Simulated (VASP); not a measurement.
# PbSe in VASP: single point with PBE

Aim: the single point of PbSe with PBE.

Everything below comes from runs of VASP 6.6.1. Logs are shortened: lines on timing, memory, paths and dates and some standing lists are left out, and cuts for length are marked.

## Step 1: Starting point

The cell holds a slab with vacuum, 4 atoms: a = 4.415 Å, b = 4.415 Å, c = 12.399 Å, α = 79.77°, β = 79.77°, γ = 90.13°.

## Step 2: Single point, PBE

Contents of INCAR:

```
SYSTEM = PbSe
PREC = Accurate
ENCUT = 520
EDIFF = 1E-6
ISMEAR = 0
SIGMA = 0.01
LREAL = .False.
LASPH = .True.
NELM = 100
ALGO = Normal
ISIF = 2
LWAVE = .False.
LCHARG = .False.
GGA = PE
NBANDS = 28
```

Contents of KPOINTS:

```
regular mesh
0
Gamma
  5 5 2
  0 0 0
```

Contents of POSCAR:

```
PbSe
1.0
    4.4148899595      0.0000000000      0.0000000000
   -0.0103110241      4.4148779187      0.0000000000
    2.2022894676      2.2074389594     12.0007990000
Pb Se
2 2
Direct
    0.8145460000      0.8001900000      0.3823760000
    0.1931600000      0.1926960000      0.6184430000
    0.3157340000      0.3001050000      0.3779650000
    0.7126680000      0.6768540000      0.6231940000
```

Potentials or basis: VASP PAW PBE potentials, release 64 (Pb_d, Se).

The run is started by

```
$ cat potpaw_PBE.64/Pb_d/POTCAR potpaw_PBE.64/Se/POTCAR > POTCAR
$ mpirun -np 1 vasp_std > vasp.out
```

OUTCAR:

```text
SYSTEM = PbSe
   PREC = Accurate
   ENCUT = 520
   EDIFF = 1E-6
   ISMEAR = 0
   LREAL = .False.
   LASPH = .True.
   NELM = 100
   ISIF = 2
   GGA = PE

 ion  position               nearest neighbor table
   1  0.815  0.800  0.382-   4 2.89   3 3.11   3 3.12   3 3.13   3 3.13
   2  0.193  0.193  0.618-   3 2.89   4 3.02   4 3.09   4 3.15   4 3.24
   3  0.316  0.300  0.378-   2 2.89   1 3.11   1 3.12   1 3.13   1 3.13
   4  0.713  0.677  0.623-   1 2.89   2 3.02   2 3.09   2 3.15   2 3.24

  LATTYP: Found a face centered orthorhombic cell.
 ALAT       =     6.2363020000
 B/A-ratio  =     1.0023382447
 C/A-ratio  =     3.8486907786

  Lattice vectors:

 A1 = (  -2.2126004919,   2.2074389594,  12.0007990000)
 A2 = (   2.2022894676,   2.2074389594,  12.0007990000)
 A3 = (  -0.0103110241,   4.4148779187,   0.0000000000)

Analysis of symmetry for initial positions (statically):
=====================================================================
 Subroutine PRICEL returns:
 Original cell was already a primitive cell.

 Routine SETGRP: Setting up the symmetry group for a
 face centered orthorhombic supercell.

 Subroutine GETGRP returns: Found  1 space group operations
 (whereof  1 operations were pure point group operations)
 out of a pool of  8 trial point group operations.

The static configuration has the point symmetry C_1 .

Analysis of symmetry for dynamics (positions and initial velocities):
=====================================================================
 Subroutine PRICEL returns:
 Original cell was already a primitive cell.

 Routine SETGRP: Setting up the symmetry group for a
 face centered orthorhombic supercell.

 Subroutine GETGRP returns: Found  1 space group operations
 (whereof  1 operations were pure point group operations)
 out of a pool of  8 trial point group operations.

The dynamic configuration has the point symmetry C_1 .

 Subroutine INISYM returns: Found  1 space group operations
 (whereof  1 operations are pure point group operations),
 and found     1 'primitive' translations

----------------------------------------------------------------------------------------

                                     Primitive cell

  volume of cell :     233.9100

  direct lattice vectors                    reciprocal lattice vectors
     4.414889959  0.000000000  0.000000000     0.226506212  0.000529009 -0.041663893
[... 113 lines left out ...]
   LREAL  =      F    real-space projection
   EDIFFG = 0.1E-04   stopping-criterion for IOM
   NSW    =      0    number of steps for IOM
   IBRION =     -1    ionic relax: 0-MD 1-quasi-New 2-CG
   NFREE  =      0    steps in history (QN), initial steepest desc. (CG)
   ISIF   =      2    stress and relaxation
   ISYM   =      2    0-nonsym 1-usesym 2-fastsym
   POTIM  = 0.5000    time-step for ionic-motion
   TEBEG  =    0.0;   TEEND  =   0.0 temperature during run
   PSTRESS=    0.0 pullay stress
   NELECT =      40.0000    total number of electrons
   NUPDOWN=      -1.0000    fix difference up-down
   EMIN   =  10.00;   EMAX   =-10.00  energy-range for DOS
   EFERMI =   0.00;   METHOD = LEGACY
   ISMEAR =     0;   SIGMA  =   0.01  broadening in eV -4-tet -1-fermi 0-gaus
   EFERMI_NEDOS =   21; number of points for ismear=-14 and -15
   IALGO  =     38    algorithm
   IMIX   =      4    mixing-type and parameters
     AMIX     =   0.40;   BMIX     =  1.00
     AMIX_MAG =   1.60;   BMIX_MAG =  1.00
  volume/ion in A,a.u.               =      58.48       394.63
  Fermi-wavevector in a.u.,A,eV,Ry     =   0.908682  1.717160 11.234370  0.825703
  Thomas-Fermi vector in A             =   2.032637
   LORBIT       =      0    0 simple, 1 ext, 2 COOP (PROOUT), +10 PAW based schemes
   GGA     = PE    functional components
   LHFCALC =     F    Hartree Fock is set to
   AEXX    =    0.0000 exact exchange contribution
   IVDW    =     0    specifies the selected vdW correction
   LEPSILON=     F    determine dielectric tensor
   LRPA    =     F    only Hartree local field effects (RPA)
 non-spin polarized calculation
 Gauss-broadening in eV      SIGMA  =   0.01
  energy-cutoff  :      520.00
  volume of cell :      233.91
 maximum number of plane-waves:      6326
 NGX is ok and might be reduce to    36
   NGX = 17   NGY = 17   NGZ = 45

 number of electron      40.0000000 magnetization

 Free energy of the ion-electron system (eV)
  ---------------------------------------------------
  ext. energy  EPLUGINS =         0.00000000
  ---------------------------------------------------
  free energy    TOTEN  =       -16.08757838 eV

  energy without entropy =      -16.08757838  energy(sigma->0) =      -16.08757838

 E-fermi :   0.0183     XC(G=0):  -5.6024

 val. band max:       -0.0745587215   @ k =   0.4000  -0.0000   0.5000
 cond. band min:       1.3364415624   @ k =   0.4000  -0.0000   0.0000
 fundamental gap:      1.4110002839
 Fermi energy:         0.0183105838

 k-point     1 :       0.0000    0.0000    0.0000
  band No.  band energies     occupation
      1     -16.6141      2.00000
      2     -16.5377      2.00000
      3     -16.5290      2.00000
      4     -16.5241      2.00000
      5     -16.5239      2.00000
      6     -16.5162      2.00000
[... 733 lines left out ...]
     27       5.5449      0.00000
     28       6.0172      0.00000

 [... further k-points ...]

------------------------ aborting loop because EDIFF is reached ----------------------------------------

  FORCE on cell =-STRESS in cart. coord.  units (eV):
  Direction    XX          YY          ZZ          XY          YZ          ZX
  --------------------------------------------------------------------------------------
  -------------------------------------------------------------------------------------
  Total       -0.3358835     -0.3429426     -1.1339559      0.0153044     -0.0368082     -0.1913053
  in kB       -2.3006498     -2.3490017     -7.7670843      0.1048284     -0.2521192     -1.3103549
  external PRESSURE =      -4.1389119 kB  Pullay stress =       0.0000000 kB

 VOLUME and BASIS-vectors are now :
 -----------------------------------------------------------------------------
  energy-cutoff  :      520.00
  volume of cell :      233.91
      direct lattice vectors                 reciprocal lattice vectors
     4.414889959  0.000000000  0.000000000     0.226506212  0.000529009 -0.041663893
    -0.010311024  4.414877919  0.000000000     0.000000000  0.226506830 -0.041663893
     2.202289468  2.207438959 12.000799000     0.000000000  0.000000000  0.083327785

 POSITION                                       TOTAL-FORCE (eV/Angst)
 -----------------------------------------------------------------------------------
      4.42998      4.37681      4.58882        -0.002977      0.013352      0.231616
      2.21278      2.21590      7.42181         0.018878     -0.024126     -0.208102
      2.22322      2.15926      4.53588         0.067645     -0.000102      0.151675
      4.51183      4.36389      7.47883        -0.083547      0.010876     -0.175189
 -----------------------------------------------------------------------------------
    total drift:                                0.000373      0.000360     -0.000328

  FREE ENERGIE OF THE ION-ELECTRON SYSTEM (eV)
  ---------------------------------------------------
  free  energy   TOTEN  =       -16.0875783832 eV

  energy  without entropy=      -16.0875783832  energy(sigma->0) =      -16.08757838
```

OSZICAR:

```text
N       E                     dE             d eps       ncg     rms          rms(c)
DAV:   1     0.390528082936E+03    0.39053E+03   -0.17340E+04  1480   0.125E+03
DAV:   2     0.296699604917E+02   -0.36086E+03   -0.35199E+03  1544   0.335E+02
DAV:   3    -0.148927906378E+02   -0.44563E+02   -0.43854E+02  1892   0.143E+02
DAV:   4    -0.168599474568E+02   -0.19672E+01   -0.19605E+01  1668   0.377E+01
DAV:   5    -0.169322041831E+02   -0.72257E-01   -0.72248E-01  2016   0.711E+00    0.407E+00
DAV:   6    -0.161287157605E+02    0.80349E+00   -0.17624E+00  2012   0.737E+00    0.216E+00
DAV:   7    -0.161025247794E+02    0.26191E-01   -0.37524E-01  1564   0.240E+00    0.127E+00
DAV:   8    -0.160913407289E+02    0.11184E-01   -0.54931E-02  1880   0.186E+00    0.319E-01
DAV:   9    -0.160878635099E+02    0.34772E-02   -0.96359E-03  2008   0.774E-01    0.138E-01
DAV:  10    -0.160852164474E+02    0.26471E-02   -0.31669E-03  1740   0.227E-01    0.481E-02
DAV:  11    -0.160852275934E+02   -0.11146E-04   -0.15115E-03  1572   0.135E-01    0.531E-02
DAV:  12    -0.160870231828E+02   -0.17956E-02   -0.51698E-04  1552   0.102E-01    0.297E-02
DAV:  13    -0.160874381494E+02   -0.41497E-03   -0.13352E-04  1580   0.735E-02    0.123E-02
DAV:  14    -0.160875734456E+02   -0.13530E-03   -0.35655E-05  1532   0.427E-02    0.936E-03
DAV:  15    -0.160875751788E+02   -0.17331E-05   -0.25140E-06  1624   0.817E-03    0.238E-03
DAV:  16    -0.160875780547E+02   -0.28759E-05   -0.10436E-06  1284   0.449E-03    0.412E-04
DAV:  17    -0.160875783832E+02   -0.32850E-06   -0.10275E-07  1360   0.219E-03
   1 F= -.16087578E+02 E0= -.16087578E+02  d E =-.170463E-40
```

stdout:

```text
POSCAR found type information on POSCAR PbSe
 POSCAR found :  2 types and       4 ions
 scaLAPACK will be used
 LDA part: xc-table for (Slater+PW92), standard interpolation
 -----------------------------------------------------------------------------
|                                                                             |
|           W    W    AA    RRRRR   N    N  II  N    N   GGGG   !!!           |
|           W    W   A  A   R    R  NN   N  II  NN   N  G    G  !!!           |
|           W    W  A    A  R    R  N N  N  II  N N  N  G       !!!           |
|           W WW W  AAAAAA  RRRRR   N  N N  II  N  N N  G  GGG   !            |
|           WW  WW  A    A  R   R   N   NN  II  N   NN  G    G                |
|           W    W  A    A  R    R  N    N  II  N    N   GGGG   !!!           |
|                                                                             |
|     Your reciprocal lattice and k-lattice belong to different lattice       |
|     classes:                                                                |
|                                                                             |
|        The reciprocal lattice is body-centered orthorhombic,                |
|        whereas your k-lattice is base-centered monoclinic.                  |
|                                                                             |
|     Results are often still useful ...                                      |
|                                                                             |
 -----------------------------------------------------------------------------

 POSCAR, INCAR and KPOINTS ok, starting setup
 FFT: planning ... GRIDC
 FFT: planning ... GRID_SOFT
 FFT: planning ... GRID
 WAVECAR not read
 entering main loop
```

Run time: 2.3 min. Hardware: 1 thread of Intel Xeon Platinum 8488C (Sapphire Rapids), shared host; peak memory 0.42 GiB.

Results:

* Free energy: -16.0876 eV
* Largest force: 0.232 eV/Å
* Band gap on the k mesh: 1.41 eV, direct

Forces in eV/Å, atoms in the order of the input:
```
Pb  -0.003  0.013  0.232
Pb   0.019 -0.024 -0.208
Se   0.068  0.000  0.152
Se  -0.084  0.011 -0.175
```

Caveat: spin-orbit coupling is left out, which as a rule narrows the gap of such compounds by several tenths of an eV.
